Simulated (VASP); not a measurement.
Set up this calculation in VASP 6.6.1, as the native input.

```yaml
Task: single point
Functional: PBEsol
Potentials_or_basis: VASP PAW PBE potentials, release 64 (Li_sv, Ag)
Cutoff: 520 eV
k_mesh: 6 × 6 × 6
Occupations: fermi-dirac, width 0.1 eV
Spin: no spin polarisation
Dipole_correction: no
Further_INCAR_settings: ALGO = Normal; EDIFF = 1e-06; NBANDS = 26
```

The structure of LiAg3 lies in POSCAR:

```
LiAg3
1.0
    4.0451280000      0.0000000000      0.0000000000
    0.0000000000      4.0451280000      0.0000000000
    0.0000000000      0.0000000000      4.0451280000
Li Ag
1 3
Direct
    0.0000000000      0.0000000000      0.0000000000
    0.0000000000      0.5000000000      0.5000000000
    0.5000000000      0.0000000000      0.5000000000
    0.5000000000      0.5000000000      0.0000000000
```

The cell comes from a database or a generator and needn't be the stable form of this composition.

These files were run (other wordings do the same):

INCAR

```
SYSTEM = LiAg3
PREC = Accurate
ENCUT = 520
EDIFF = 1E-6
ISMEAR = -1
SIGMA = 0.1
LREAL = .FALSE.
LASPH = .TRUE.
NELM = 100
ALGO = Normal
ISIF = 2
LWAVE = .FALSE.
LCHARG = .FALSE.
GGA = PS
NBANDS = 26
```

KPOINTS

```
Automatic mesh
0
G
  6 6 6
  0 0 0
```

Potentials or basis: VASP PAW PBE potentials, release 64 (Li_sv, Ag).

Launch:

```bash
$ cat potpaw_PBE.64/Li_sv/POTCAR potpaw_PBE.64/Ag/POTCAR > POTCAR
$ mpirun -np 1 vasp_std > vasp.out
```

It gave:

```
Band gap on the k mesh : none (metal or under the smearing width)
```

Wall time 13 s on 1 thread of Intel(R) Xeon(R) 6975P-C (Granite Rapids), with other jobs on the host, peak memory 0.17 GiB.
